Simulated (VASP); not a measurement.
# EuNbNO2 (P4/mmm) in VASP: single point with PBEsol

Aim: the single point of EuNbNO2 with PBEsol.

Everything below comes from runs of VASP 6.6.1. Logs are shortened: lines on timing, memory, paths and dates and some standing lists are left out, and cuts for length are marked.

**1. The cell of the first run**

Symmetry: P4/mmm, No. 123, tetragonal system. Conventional cell: a = 4.054 Å, b = 4.054 Å, c = 4.105 Å, α = 90.00°, β = 90.00°, γ = 90.00°. Eu (site symmetry 4/mmm) has 4 N at 2.87 Å and 8 O at 2.88 Å and 8 Nb at 3.53 Å within 3.8 Å. Within 2.7 Å of N (site symmetry 4/mmm) lie 2 Nb at 2.05 Å. Nb (site symmetry 4/mmm) has 4 O at 2.03 Å and 2 N at 2.05 Å within 2.7 Å. Within 2.7 Å of O (site symmetry mmm) lie 2 Nb at 2.03 Å.

**2. Single point, PBEsol, collinear spin, ferromagnetic start**

File INCAR:

```
PREC = Accurate
ENCUT = 600
EDIFF = 1E-6
ISMEAR = 0
SIGMA = 0.05
LREAL = F
LASPH = T
NELM = 200
ALGO = Normal
ISIF = 2
LWAVE = F
LCHARG = F
ISPIN = 2
MAGMOM = 7 0 0 0 0
LORBIT = 11
NUPDOWN = 7.0
LMAXMIX = 6
GGA = PS
NBANDS = 36
GGA_COMPAT = F
```

File KPOINTS:

```
Automatic mesh
0
Gamma
  5 5 5
```

File POSCAR:

```
EuNbNO2
1.0
    4.0542763300      0.0000000000      0.0000000000
    0.0000000000      4.0542763300      0.0000000000
    0.0000000000      0.0000000000      4.1051443300
Eu N Nb O
1 1 1 2
Direct
    0.0000000000      0.0000000000      0.0000000000
    0.5000000000      0.5000000000      0.0000000000
    0.5000000000      0.5000000000      0.5000000000
    0.5000000000      0.0000000000      0.5000000000
    0.0000000000      0.5000000000      0.5000000000
```

Potentials or basis: VASP PAW PBE potentials, release 64 (Eu, N, Nb_sv, O).

Launch:

```
cat potpaw_PBE.64/Eu/POTCAR potpaw_PBE.64/N/POTCAR potpaw_PBE.64/Nb_sv/POTCAR potpaw_PBE.64/O/POTCAR > POTCAR
mpirun -np 1 vasp_std > vasp.out
```

OUTCAR:

```text
PREC = Accurate
   ENCUT = 600
   EDIFF = 1E-6
   ISMEAR = 0
   LREAL = F
   LASPH = T
   NELM = 200
   ISIF = 2
   ISPIN = 2
   LORBIT = 11
   NUPDOWN = 7.0
   GGA = PS

 ion  position               nearest neighbor table
   1  0.000  0.000  0.000-
   2  0.500  0.500  0.000-   3 2.05   3 2.05
   3  0.500  0.500  0.500-   4 2.03   5 2.03   4 2.03   5 2.03   2 2.05   2 2.05
   4  0.500  0.000  0.500-   3 2.03   3 2.03
   5  0.000  0.500  0.500-   3 2.03   3 2.03

  LATTYP: Found a simple tetragonal cell.
 ALAT       =     4.0542763300
 C/A-ratio  =     1.0125467521

  Lattice vectors:

 A1 = (   4.0542763300,   0.0000000000,   0.0000000000)
 A2 = (   0.0000000000,   4.0542763300,   0.0000000000)
 A3 = (   0.0000000000,   0.0000000000,   4.1051443300)

Analysis of symmetry for initial positions (statically):
=====================================================================
 Subroutine PRICEL returns:
 Original cell was already a primitive cell.

 Routine SETGRP: Setting up the symmetry group for a
 simple tetragonal supercell.

 Subroutine GETGRP returns: Found 16 space group operations
 (whereof 16 operations were pure point group operations)
 out of a pool of 16 trial point group operations.

The static configuration has the point symmetry D_4h.

Analysis of symmetry for dynamics (positions and initial velocities):
=====================================================================
 Subroutine PRICEL returns:
 Original cell was already a primitive cell.

 Routine SETGRP: Setting up the symmetry group for a
 simple tetragonal supercell.

 Subroutine GETGRP returns: Found 16 space group operations
 (whereof 16 operations were pure point group operations)
 out of a pool of 16 trial point group operations.

The dynamic configuration has the point symmetry D_4h.

Analysis of structural, dynamic, and magnetic symmetry:
=====================================================================
 Subroutine PRICEL returns:
 Original cell was already a primitive cell.

 Routine SETGRP: Setting up the symmetry group for a
 simple tetragonal supercell.

 Subroutine GETGRP returns: Found 16 space group operations
 (whereof 16 operations were pure point group operations)
 out of a pool of 16 trial point group operations.

The overall configuration has the point symmetry D_4h.

 Subroutine INISYM returns: Found 16 space group operations
 (whereof 16 operations are pure point group operations),
 and found     1 'primitive' translations

----------------------------------------------------------------------------------------

                                     Primitive cell

  volume of cell :      67.4769

  direct lattice vectors                    reciprocal lattice vectors
     4.054276330  0.000000000  0.000000000     0.246653143  0.000000000  0.000000000
     0.000000000  4.054276330  0.000000000     0.000000000  0.246653143  0.000000000
     0.000000000  0.000000000  4.105144330     0.000000000  0.000000000  0.243596795

  length of vectors
     4.054276330  4.054276330  4.105144330     0.246653143  0.246653143  0.243596795

  position of ions in fractional coordinates (direct lattice)
     0.000000000  0.000000000  0.000000000
     0.500000000  0.500000000  0.000000000
     0.500000000  0.500000000  0.500000000
     0.500000000  0.000000000  0.500000000
     0.000000000  0.500000000  0.500000000

  ion indices of the primitive-cell ions
   primitive index   ion index
                 1           1
                 2           2
                 3           3
                 4           4
                 5           5

----------------------------------------------------------------------------------------

 KPOINTS: Automatic mesh

Automatic generation of k-mesh.
 Grid dimensions read from file:
 generate k-points for:    5    5    5

 Generating k-lattice:

  Cartesian coordinates                     Fractional coordinates (reciprocal lattice)
     0.049330629  0.000000000  0.000000000     0.200000000  0.000000000  0.000000000
     0.000000000  0.049330629  0.000000000     0.000000000  0.200000000  0.000000000
     0.000000000  0.000000000  0.048719359     0.000000000  0.000000000  0.200000000

  Length of vectors
     0.049330629  0.049330629  0.048719359

  Shift w.r.t. Gamma in fractional coordinates (k-lattice)
     0.000000000  0.000000000  0.000000000

 Subroutine IBZKPT returns following result:
 ===========================================

 Found     18 irreducible k-points:

 Following reciprocal coordinates:
            Coordinates               Weight
  0.000000  0.000000  0.000000      1.000000
  0.200000  0.000000  0.000000      4.000000
  0.400000  0.000000  0.000000      4.000000
  0.200000  0.200000  0.000000      4.000000
  0.400000  0.200000  0.000000      8.000000
  0.400000  0.400000  0.000000      4.000000
[... 10 lines left out ...]
  0.400000  0.200000  0.400000     16.000000
  0.400000  0.400000  0.400000      8.000000
   k-points           NKPTS =     18   k-points in BZ     NKDIM =     18   number of bands    NBANDS=     36
   number of dos      NEDOS =    301   number of ions     NIONS =      5
   total plane-waves  NPLWV =  36864
   dimension x,y,z NGX =    32 NGY =   32 NGZ =   36
   dimension x,y,z NGXF=    64 NGYF=   64 NGZF=   72
   ions per type =               1   1   1   2
   NGX,Y,Z   is equivalent  to a cutoff of  13.12, 13.12, 14.58 a.u.
   NGXF,Y,Z  is equivalent  to a cutoff of  26.24, 26.24, 29.16 a.u.
 SYSTEM =  unknown system
   PREC   = accura    normal or accurate (medium, high low for compatibility)
   ISTART =      0    job   : 0-new  1-cont  2-samecut
   ICHARG =      2    charge: 1-file 2-atom 10-const
   ISPIN  =      2    spin polarized calculation?
   LNONCOLLINEAR =      F non collinear calculations
   LSORBIT =      F    spin-orbit coupling
   LASPH  =      T    aspherical Exc in radial PAW
   ENCUT  =  600.0 eV  44.10 Ry    6.64 a.u.   8.10  8.10  8.20*2*pi/ulx,y,z
   NELM   =    200;   NELMIN=  2; NELMDL= -5     # of ELM steps
   EDIFF  = 0.1E-05   stopping-criterion for ELM
   LREAL  =      F    real-space projection
   EDIFFG = 0.1E-04   stopping-criterion for IOM
   NSW    =      0    number of steps for IOM
   IBRION =     -1    ionic relax: 0-MD 1-quasi-New 2-CG
   NFREE  =      0    steps in history (QN), initial steepest desc. (CG)
   ISIF   =      2    stress and relaxation
   ISYM   =      2    0-nonsym 1-usesym 2-fastsym
   POTIM  = 0.5000    time-step for ionic-motion
   TEBEG  =    0.0;   TEEND  =   0.0 temperature during run
   PSTRESS=    0.0 pullay stress
   NELECT =      47.0000    total number of electrons
   NUPDOWN=       7.0000    fix difference up-down
   EMIN   =  10.00;   EMAX   =-10.00  energy-range for DOS
   EFERMI =   0.00;   METHOD = LEGACY
   ISMEAR =     0;   SIGMA  =   0.05  broadening in eV -4-tet -1-fermi 0-gaus
   EFERMI_NEDOS =   21; number of points for ismear=-14 and -15
   IALGO  =     38    algorithm
   IMIX   =      4    mixing-type and parameters
     AMIX     =   0.40;   BMIX     =  1.00
     AMIX_MAG =   1.60;   BMIX_MAG =  1.00
  volume/ion in A,a.u.               =      13.50        91.07
  Fermi-wavevector in a.u.,A,eV,Ry     =   1.451184  2.742340 28.652976  2.105934
  Thomas-Fermi vector in A             =   2.568710
   LORBIT       =     11    0 simple, 1 ext, 2 COOP (PROOUT), +10 PAW based schemes
   GGA     = PS    functional components
   LHFCALC =     F    Hartree Fock is set to
   AEXX    =    0.0000 exact exchange contribution
   IVDW    =     0    specifies the selected vdW correction
   LEPSILON=     F    determine dielectric tensor
   LRPA    =     F    only Hartree local field effects (RPA)
 spin polarized calculation
 Gauss-broadening in eV      SIGMA  =   0.05
  energy-cutoff  :      600.00
  volume of cell :       67.48
 maximum number of plane-waves:      2272
   NGX = 17   NGY = 17   NGZ = 17

 number of electron      47.0000010 magnetization       7.0000006

 Free energy of the ion-electron system (eV)
  ---------------------------------------------------
  ext. energy  EPLUGINS =         0.00000000
  ---------------------------------------------------
  free energy    TOTEN  =       -53.23312859 eV

  energy without entropy =      -53.23038138  energy(sigma->0) =      -53.23175498

 E-fermi :   5.7006     XC(G=0): -11.6333

 val. band max:        6.5273461526   @ k =   0.4000   0.4000   0.4000
 cond. band min:       5.7759835593   @ k =   0.0000   0.0000   0.0000
 fundamental gap:     -0.7513625933
 Fermi energy:         6.5318473346

 spin component 1

 k-point     1 :       0.0000    0.0000    0.0000
  band No.  band energies     occupation
      1     -49.9062      1.00000
      2     -34.8754      1.00000
      3     -26.1696      1.00000
      4     -26.1696      1.00000
      5     -25.8512      1.00000
      6     -13.6542      1.00000
[... 27 lines left out ...]
     34       9.6200      0.00000
     35      10.7360      0.00000

 k-point     2 :       0.2000    0.0000    0.0000
  band No.  band energies     occupation
      1     -49.9054      1.00000
      2     -34.8731      1.00000
      3     -26.2173      1.00000
      4     -26.1678      1.00000
      5     -25.8494      1.00000
      6     -13.8352      1.00000
[... 27 lines left out ...]
     34      10.6478      0.00000
     35      10.7582      0.00000
[... 568 lines left out ...]
     34      11.4638      0.00000
     35      11.9086      0.00000

 k-point    18 :       0.4000    0.4000    0.4000
  band No.  band energies     occupation
      1     -49.9011      1.00000
      2     -34.8570      1.00000
      3     -26.2867      1.00000
      4     -26.2864      1.00000
      5     -25.8954      1.00000
      6     -13.8224      1.00000
[... 27 lines left out ...]
     34      11.5367      0.00000
     35      11.7699      0.00000
 Fermi energy:         5.7006135456

 spin component 2

 k-point     1 :       0.0000    0.0000    0.0000
  band No.  band energies     occupation
      1     -49.7737      1.00000
      2     -31.8483      1.00000
      3     -26.0109      1.00000
      4     -26.0109      1.00000
      5     -25.7184      1.00000
      6     -13.1996      1.00000
[... 27 lines left out ...]
     34      11.2041      0.00000
     35      11.2041      0.00000

 k-point     2 :       0.2000    0.0000    0.0000
  band No.  band energies     occupation
      1     -49.7729      1.00000
      2     -31.8452      1.00000
      3     -26.0593      1.00000
      4     -26.0091      1.00000
      5     -25.7166      1.00000
      6     -13.1711      1.00000
[... 27 lines left out ...]
     34      11.2181      0.00000
     35      11.4821      0.00000
[... 568 lines left out ...]
     34      12.2802      0.00000
     35      12.7025      0.00000

 k-point    18 :       0.4000    0.4000    0.4000
  band No.  band energies     occupation
      1     -49.7686      1.00000
      2     -31.8227      1.00000
      3     -26.1309      1.00000
      4     -26.1306      1.00000
      5     -25.7638      1.00000
      6     -12.2874      1.00000
[... 27 lines left out ...]
     34      12.5706      0.00000
     35      12.8582      0.00000
 [bands above 35 left out]

------------------------ aborting loop because EDIFF is reached ----------------------------------------

  FORCE on cell =-STRESS in cart. coord.  units (eV):
  Direction    XX          YY          ZZ          XY          YZ          ZX
  --------------------------------------------------------------------------------------
  -------------------------------------------------------------------------------------
  Total       -3.9538794     -3.9538794     -2.9921207      0.0000000     -0.0000000      0.0000000
  in kB      -93.8812527    -93.8812527    -71.0451710      0.0000000     -0.0000000      0.0000000
  external PRESSURE =     -86.2692255 kB  Pullay stress =       0.0000000 kB

 VOLUME and BASIS-vectors are now :
 -----------------------------------------------------------------------------
  energy-cutoff  :      600.00
  volume of cell :       67.48
      direct lattice vectors                 reciprocal lattice vectors
     4.054276330  0.000000000  0.000000000     0.246653143  0.000000000  0.000000000
     0.000000000  4.054276330  0.000000000     0.000000000  0.246653143  0.000000000
     0.000000000  0.000000000  4.105144330     0.000000000  0.000000000  0.243596795

 POSITION                                       TOTAL-FORCE (eV/Angst)
 -----------------------------------------------------------------------------------
      0.00000      0.00000      0.00000         0.000000      0.000000      0.000000
      2.02714      2.02714      0.00000         0.000000      0.000000      0.000000
      2.02714      2.02714      2.05257         0.000000      0.000000      0.000000
      2.02714      0.00000      2.05257         0.000000      0.000000      0.000000
      0.00000      2.02714      2.05257         0.000000      0.000000      0.000000
 -----------------------------------------------------------------------------------
    total drift:                                0.000000     -0.000000     -0.000000

  FREE ENERGIE OF THE ION-ELECTRON SYSTEM (eV)
  ---------------------------------------------------
  free  energy   TOTEN  =       -53.2331285917 eV

  energy  without entropy=      -53.2303813770  energy(sigma->0) =      -53.23175498

 total charge

# of ion       s       p       d       f       tot
--------------------------------------------------
    1        2.013   5.721   0.253   6.638  14.625
    2        1.253   2.407   0.000   0.000   3.660
    3        2.204   6.138   2.115   0.000  10.457
    4        1.555   3.463   0.000   0.000   5.018
    5        1.555   3.463   0.000   0.000   5.018
--------------------------------------------------
tot          8.580  21.192   2.368   6.638  38.778

 magnetization (x)

# of ion       s       p       d       f       tot
--------------------------------------------------
    1       -0.014  -0.104   0.047   6.594   6.523
    2       -0.002  -0.036   0.000   0.000  -0.038
    3        0.002   0.002   0.186   0.000   0.190
    4       -0.000  -0.015   0.000   0.000  -0.015
    5       -0.000  -0.015   0.000   0.000  -0.015
--------------------------------------------------
tot         -0.015  -0.168   0.233   6.594   6.645
```

It took 1.7 min on 1 thread of Intel Xeon 8481C, shared host; peak memory 0.29 GiB.

Results:

```yaml
Free_energy: -53.2331 eV
Pressure: -8.6 GPa
Net_moment: 7.00 μB per cell
Site_moments: Eu +6.52; N -0.04; Nb +0.19; O -0.01 μB
Valence_electrons_inside_the_program's_atomic_spheres: Eu 14.62; N 3.66; Nb 10.46; O 5.02
```

Stress tensor (GPa, compression positive):
```
-9.39  0.00  0.00
 0.00 -9.39  0.00
 0.00  0.00 -7.10
```

Caveat: the cell stands under tension; the PAW data sets were made with another functional, which shifts forces and pressure a little; spin-orbit coupling is left out, which moves the levels of the heavy elements; the total moment is fixed, so each spin has its own Fermi level and the state may be an excited one; a cell with one magnetic atom can't hold antiferromagnetic order, which such compounds often take; semilocal functionals describe open f shells poorly, which spoils levels, moments and volumes. The state reached can hang on the start; a lower one may exist.
